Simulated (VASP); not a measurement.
# ScF3 (Pm-3m) in VASP: vibrations by perturbation theory with LDA

Aim: the vibrations by perturbation theory of ScF3 with LDA.

All numbers are computed with VASP 6.6.1; they aren't measurements. Logs are shortened: lines on timing, memory, paths and dates and some standing lists are left out, and cuts for length are marked.

### Step 1. The cell of the first run

Symmetry: Pm-3m, No. 221, cubic system. Conventional cell: a = 3.933 Å, b = 3.933 Å, c = 3.933 Å, α = 90.00°, β = 90.00°, γ = 90.00°. Within 2.6 Å of Sc (site symmetry m-3m) lie 6 F at 1.97 Å. F (site symmetry 4/mmm) has 2 Sc at 1.97 Å within 2.6 Å.

### Step 2. Vibrations by perturbation theory, LDA (15.21 Å³/atom)

Input file INCAR:

```
  PREC = Accurate
  ENCUT = 520
  EDIFF = 1E-8
  ISMEAR = 0
  SIGMA = 0.01
  LREAL = False
  LASPH = True
  NELM = 60
  ALGO = Normal
  ISIF = 2
  LWAVE = False
  LCHARG = True
  NBANDS = 24
  IBRION = 8
  NSW = 1
  LEPSILON = True
```

Input file KPOINTS:

```
Automatic mesh
0
Gamma
  6 6 6
```

Input file POSCAR:

```
ScF3
1.0
    3.9327607592      0.0000000000      0.0000000000
    0.0000000000      3.9327607592      0.0000000000
    0.0000000000      0.0000000000      3.9327607592
Sc F
1 3
Direct
    0.0000000000      0.0000000000      0.0000000000
    0.5000000000      0.0000000000      0.0000000000
    0.0000000000      0.5000000000      0.0000000000
    0.0000000000      0.0000000000      0.5000000000
```

Potentials or basis: VASP PAW LDA potentials, release 64 (Sc_sv, F).

Run with:

```bash
cat potpaw_LDA.64/Sc_sv/POTCAR potpaw_LDA.64/F/POTCAR > POTCAR
mpirun -np 1 vasp_std > vasp.out
```

OUTCAR:

```text
PREC = Accurate
   ENCUT = 520
   EDIFF = 1E-8
   ISMEAR = 0
   LREAL = False
   LASPH = True
   NELM = 60
   ISIF = 2
   IBRION = 8
   NSW = 1
   LEPSILON = True

 ion  position               nearest neighbor table
   1  0.000  0.000  0.000-   2 1.97   3 1.97   4 1.97   4 1.97   3 1.97   2 1.97
   2  0.500  0.000  0.000-   1 1.97   1 1.97
   3  0.000  0.500  0.000-   1 1.97   1 1.97
   4  0.000  0.000  0.500-   1 1.97   1 1.97

  LATTYP: Found a simple cubic cell.
 ALAT       =     3.9327607592

  Lattice vectors:

 A1 = (   3.9327607592,   0.0000000000,   0.0000000000)
 A2 = (   0.0000000000,   3.9327607592,   0.0000000000)
 A3 = (   0.0000000000,   0.0000000000,   3.9327607592)

Analysis of symmetry for initial positions (statically):
=====================================================================
 Subroutine PRICEL returns:
 Original cell was already a primitive cell.

 Routine SETGRP: Setting up the symmetry group for a
 simple cubic supercell.

 Subroutine GETGRP returns: Found 48 space group operations
 (whereof 48 operations were pure point group operations)
 out of a pool of 48 trial point group operations.

The static configuration has the point symmetry O_h .

Analysis of symmetry for dynamics (positions and initial velocities):
=====================================================================
 Subroutine PRICEL returns:
 Original cell was already a primitive cell.

 Routine SETGRP: Setting up the symmetry group for a
 simple cubic supercell.

 Subroutine GETGRP returns: Found 48 space group operations
 (whereof 48 operations were pure point group operations)
 out of a pool of 48 trial point group operations.

The dynamic configuration has the point symmetry O_h .

 Subroutine INISYM returns: Found 48 space group operations
 (whereof 48 operations are pure point group operations),
 and found     1 'primitive' translations

----------------------------------------------------------------------------------------

                                     Primitive cell

  volume of cell :      60.8265

  direct lattice vectors                    reciprocal lattice vectors
     3.932760759  0.000000000  0.000000000     0.254274303  0.000000000  0.000000000
     0.000000000  3.932760759  0.000000000     0.000000000  0.254274303  0.000000000
     0.000000000  0.000000000  3.932760759     0.000000000  0.000000000  0.254274303

  length of vectors
     3.932760759  3.932760759  3.932760759     0.254274303  0.254274303  0.254274303

  position of ions in fractional coordinates (direct lattice)
     0.000000000  0.000000000  0.000000000
     0.500000000  0.000000000  0.000000000
     0.000000000  0.500000000  0.000000000
     0.000000000  0.000000000  0.500000000

  ion indices of the primitive-cell ions
   primitive index   ion index
                 1           1
                 2           2
                 3           3
                 4           4

[... 727 lines left out ...]

[... ionic steps 5 to 6 ...]

--------------------------------------- Ionic step        7  -------------------------------------------

------------------------ aborting loop because EDIFF is reached ----------------------------------------

--------------------------------------- Ionic step        8  -------------------------------------------

 Free energy of the ion-electron system (eV)
  ---------------------------------------------------
  ---------------------------------------------------
  free energy    TOTEN  =        -0.52802326 eV

  energy without entropy =       -0.52802326

------------------------ aborting loop because EDIFF is reached ----------------------------------------

 INTERNAL STRAIN TENSOR  FOR ION    2  DIRECTION 2   (eV/Angst):
 -----------------------------------------------------------------------------
    -0.03883  0.00000  0.00000
     0.00000  0.03270  0.00000
     0.00000  0.00000  0.00257

 MACROSCOPIC STATIC DIELECTRIC TENSOR (including local field effects in DFT)
 ------------------------------------------------------
           2.289587     0.000000     0.000000
           0.000000     2.289587     0.000000
          -0.000000    -0.000000     2.289587
 ------------------------------------------------------

 PIEZOELECTRIC TENSOR (including local field effects)  for field in x, y, z        (e  Angst)
          XX          YY          ZZ          XY          YZ          ZX
  --------------------------------------------------------------------------------
  x     0.00000     0.00000     0.00000     0.00000     0.00000     0.00000
  y     0.00000     0.00000     0.00000     0.00000     0.00000     0.00000
  z     0.00000     0.00000     0.00000     0.00000     0.00000     0.00000

 PIEZOELECTRIC TENSOR (including local field effects)  for field in x, y, z        (C/m^2)
          XX          YY          ZZ          XY          YZ          ZX
  --------------------------------------------------------------------------------
  x     0.00000     0.00000     0.00000     0.00000     0.00000     0.00000
  y     0.00000     0.00000     0.00000     0.00000     0.00000     0.00000
  z     0.00000     0.00000     0.00000     0.00000     0.00000     0.00000

 BORN EFFECTIVE CHARGES (including local field effects) (in |e|, cummulative output)
 ---------------------------------------------------------------------------------
 ion    1
    1     3.98815     0.00000     0.00000
    2     0.00000     3.98815     0.00000
    3    -0.00000    -0.00000     3.98815
 ion    2
    1    -2.70468    -0.00000     0.00000
    2     0.00000    -0.64173    -0.00000
    3    -0.00000    -0.00000    -0.64173
 ion    3
    1    -0.64173    -0.00000    -0.00000
    2    -0.00000    -2.70468     0.00000
    3    -0.00000     0.00000    -0.64173
 ion    4
    1    -0.64173    -0.00000    -0.00000
    2     0.00000    -0.64173    -0.00000
    3    -0.00000    -0.00000    -2.70468

 INTERNAL STRAIN TENSOR FOR ION    4 for displacements in x,y,z  (eV/Angst):
          X           Y           Z          XY          YZ          ZX
  --------------------------------------------------------------------------------
  x     0.00000     0.00000     0.00000     0.00000     0.00000     0.00000
  y     0.00000     0.00000     0.00000     0.00000     0.00000     0.00000
  z     0.00000     0.00000     0.00000     0.00000     0.00000     0.00000

 SECOND DERIVATIVES (NOT SYMMETRIZED)
 ------------------------------------
               1X          1Y          1Z          2X          2Y          2Z          3X          3Y          3Z          4X          4Y          4Z
  1X   -12.701736    0.000000    0.000000   13.243596    0.000000    0.000000   -0.270930    0.000000    0.000000   -0.270930    0.000000    0.000000
  1Y     0.000000  -12.701736    0.000000    0.000000   -0.270930    0.000000    0.000000   13.243596    0.000000    0.000000   -0.270930    0.000000
  1Z     0.000000    0.000000  -12.701736    0.000000    0.000000   -0.270930    0.000000    0.000000   -0.270930    0.000000    0.000000   13.243596
  2X    13.228573    0.000000    0.000000  -16.675315    0.000000   -0.000000    1.723371    0.000000    0.000000    1.723371    0.000000    0.000000
  2Y     0.000000   -0.301637    0.000000    0.000000   -1.017891    0.000000    0.000000    1.730067    0.000000    0.000000   -0.410540    0.000000
  2Z     0.000000    0.000000   -0.301637    0.000000    0.000000   -1.017891    0.000000    0.000000   -0.410540    0.000000    0.000000    1.730067
  3X    -0.301637    0.000000    0.000000    1.730067    0.000000    0.000000   -1.017891    0.000000    0.000000   -0.410540    0.000000    0.000000
  3Y     0.000000   13.228573   -0.000000    0.000000    1.723371   -0.000000    0.000000  -16.675315   -0.000000    0.000000    1.723371    0.000000
  3Z     0.000000    0.000000   -0.301637    0.000000    0.000000   -0.410540    0.000000    0.000000   -1.017891    0.000000    0.000000    1.730067
  4X    -0.301637    0.000000    0.000000    1.730067    0.000000    0.000000   -0.410540    0.000000    0.000000   -1.017891    0.000000    0.000000
  4Y     0.000000   -0.301637    0.000000    0.000000   -0.410540    0.000000    0.000000    1.730067    0.000000    0.000000   -1.017891    0.000000
  4Z     0.000000    0.000000   13.228573    0.000000   -0.000000    1.723371   -0.000000    0.000000    1.723371    0.000000   -0.000000  -16.675315

 Eigenvectors and eigenvalues of the dynamical matrix
 ----------------------------------------------------

   1 f  =   16.659661 THz   104.675740 2PiTHz  555.706491 cm-1    68.898793 meV
             X         Y         Z           dx          dy          dz
      0.000000  0.000000  0.000000     0.004410    0.467354   -0.000000
      1.966380  0.000000  0.000000    -0.008274    0.079472    0.000000
      0.000000  1.966380  0.000000     0.000750   -0.876846   -0.000000
      0.000000  0.000000  1.966380     0.000750    0.079472   -0.000000
[... 71 lines left out ...]
  12 f/i=    0.028867 THz     0.181374 2PiTHz    0.962883 cm-1     0.119382 meV
             X         Y         Z           dx          dy          dz
      0.000000  0.000000  0.000000     0.223776   -0.620452   -0.035607
      1.966380  0.000000  0.000000     0.145970   -0.408386   -0.023437
      0.000000  1.966380  0.000000     0.147291   -0.404725   -0.023437
      0.000000  0.000000  1.966380     0.147291   -0.408386   -0.023227

--------------------------------------------------------------------------------------------------------

 MACROSCOPIC STATIC DIELECTRIC TENSOR IONIC CONTRIBUTION
 ------------------------------------------------------
           5.948891    -0.000000    -0.000000
          -0.000000     5.948891    -0.000000
          -0.000000     0.000000     5.948891
 ------------------------------------------------------

 ELASTIC MODULI CONTR FROM IONIC RELAXATION (kBar)
 Direction    XX          YY          ZZ          XY          YZ          ZX
 --------------------------------------------------------------------------------
 XX           0.0000      0.0000      0.0000      0.0000      0.0000      0.0000
 YY           0.0000      0.0000      0.0000      0.0000      0.0000      0.0000
 ZZ           0.0000      0.0000      0.0000      0.0000      0.0000      0.0000
 XY           0.0000      0.0000      0.0000      0.0000      0.0000      0.0000
 YZ           0.0000      0.0000      0.0000      0.0000      0.0000      0.0000
 ZX           0.0000      0.0000      0.0000      0.0000      0.0000      0.0000
 --------------------------------------------------------------------------------

 PIEZOELECTRIC TENSOR IONIC CONTR  for field in x, y, z        (C/m^2)
          XX          YY          ZZ          XY          YZ          ZX
  --------------------------------------------------------------------------------
  x     0.00000     0.00000     0.00000     0.00000     0.00000     0.00000
  y     0.00000     0.00000     0.00000     0.00000     0.00000     0.00000
  z     0.00000     0.00000     0.00000     0.00000     0.00000     0.00000
```

Run time: 4.5 min. Hardware: 1 thread of Intel Xeon 6975P-C (Granite Rapids), shared host; peak memory 0.4 GiB.

Results:

- Electronic dielectric tensor (diagonal): 2.29
- Born charges (mean of the diagonal): Sc +3.99; F -1.33 e
- Highest phonon frequency at Γ, LO-TO splitting left out: 556 cm⁻¹

Phonon frequencies in cm⁻¹ (negative: imaginary):
| q point | frequencies |
| --- | --- |
| (0.000, 0.000, 0.000) | -1 -1 -1 93 93 93 165 165 165 556 556 556 |

Electronic dielectric tensor:
```
2.29 0.00 0.00
0.00 2.29 0.00
0.00 0.00 2.29
```

Born effective charge tensors (e):
atom 1, Sc
```
3.99 0.00 0.00
0.00 3.99 0.00
0.00 0.00 3.99
```
atom 2, F
```
-2.70  0.00  0.00
 0.00 -0.64  0.00
 0.00  0.00 -0.64
```
atom 3, F
```
-0.64  0.00  0.00
 0.00 -2.70  0.00
 0.00  0.00 -0.64
```
atom 4, F
```
-0.64  0.00  0.00
 0.00 -0.64  0.00
 0.00  0.00 -2.70
```

Caveat: the cell stands under pressure or tension, which shifts response properties.
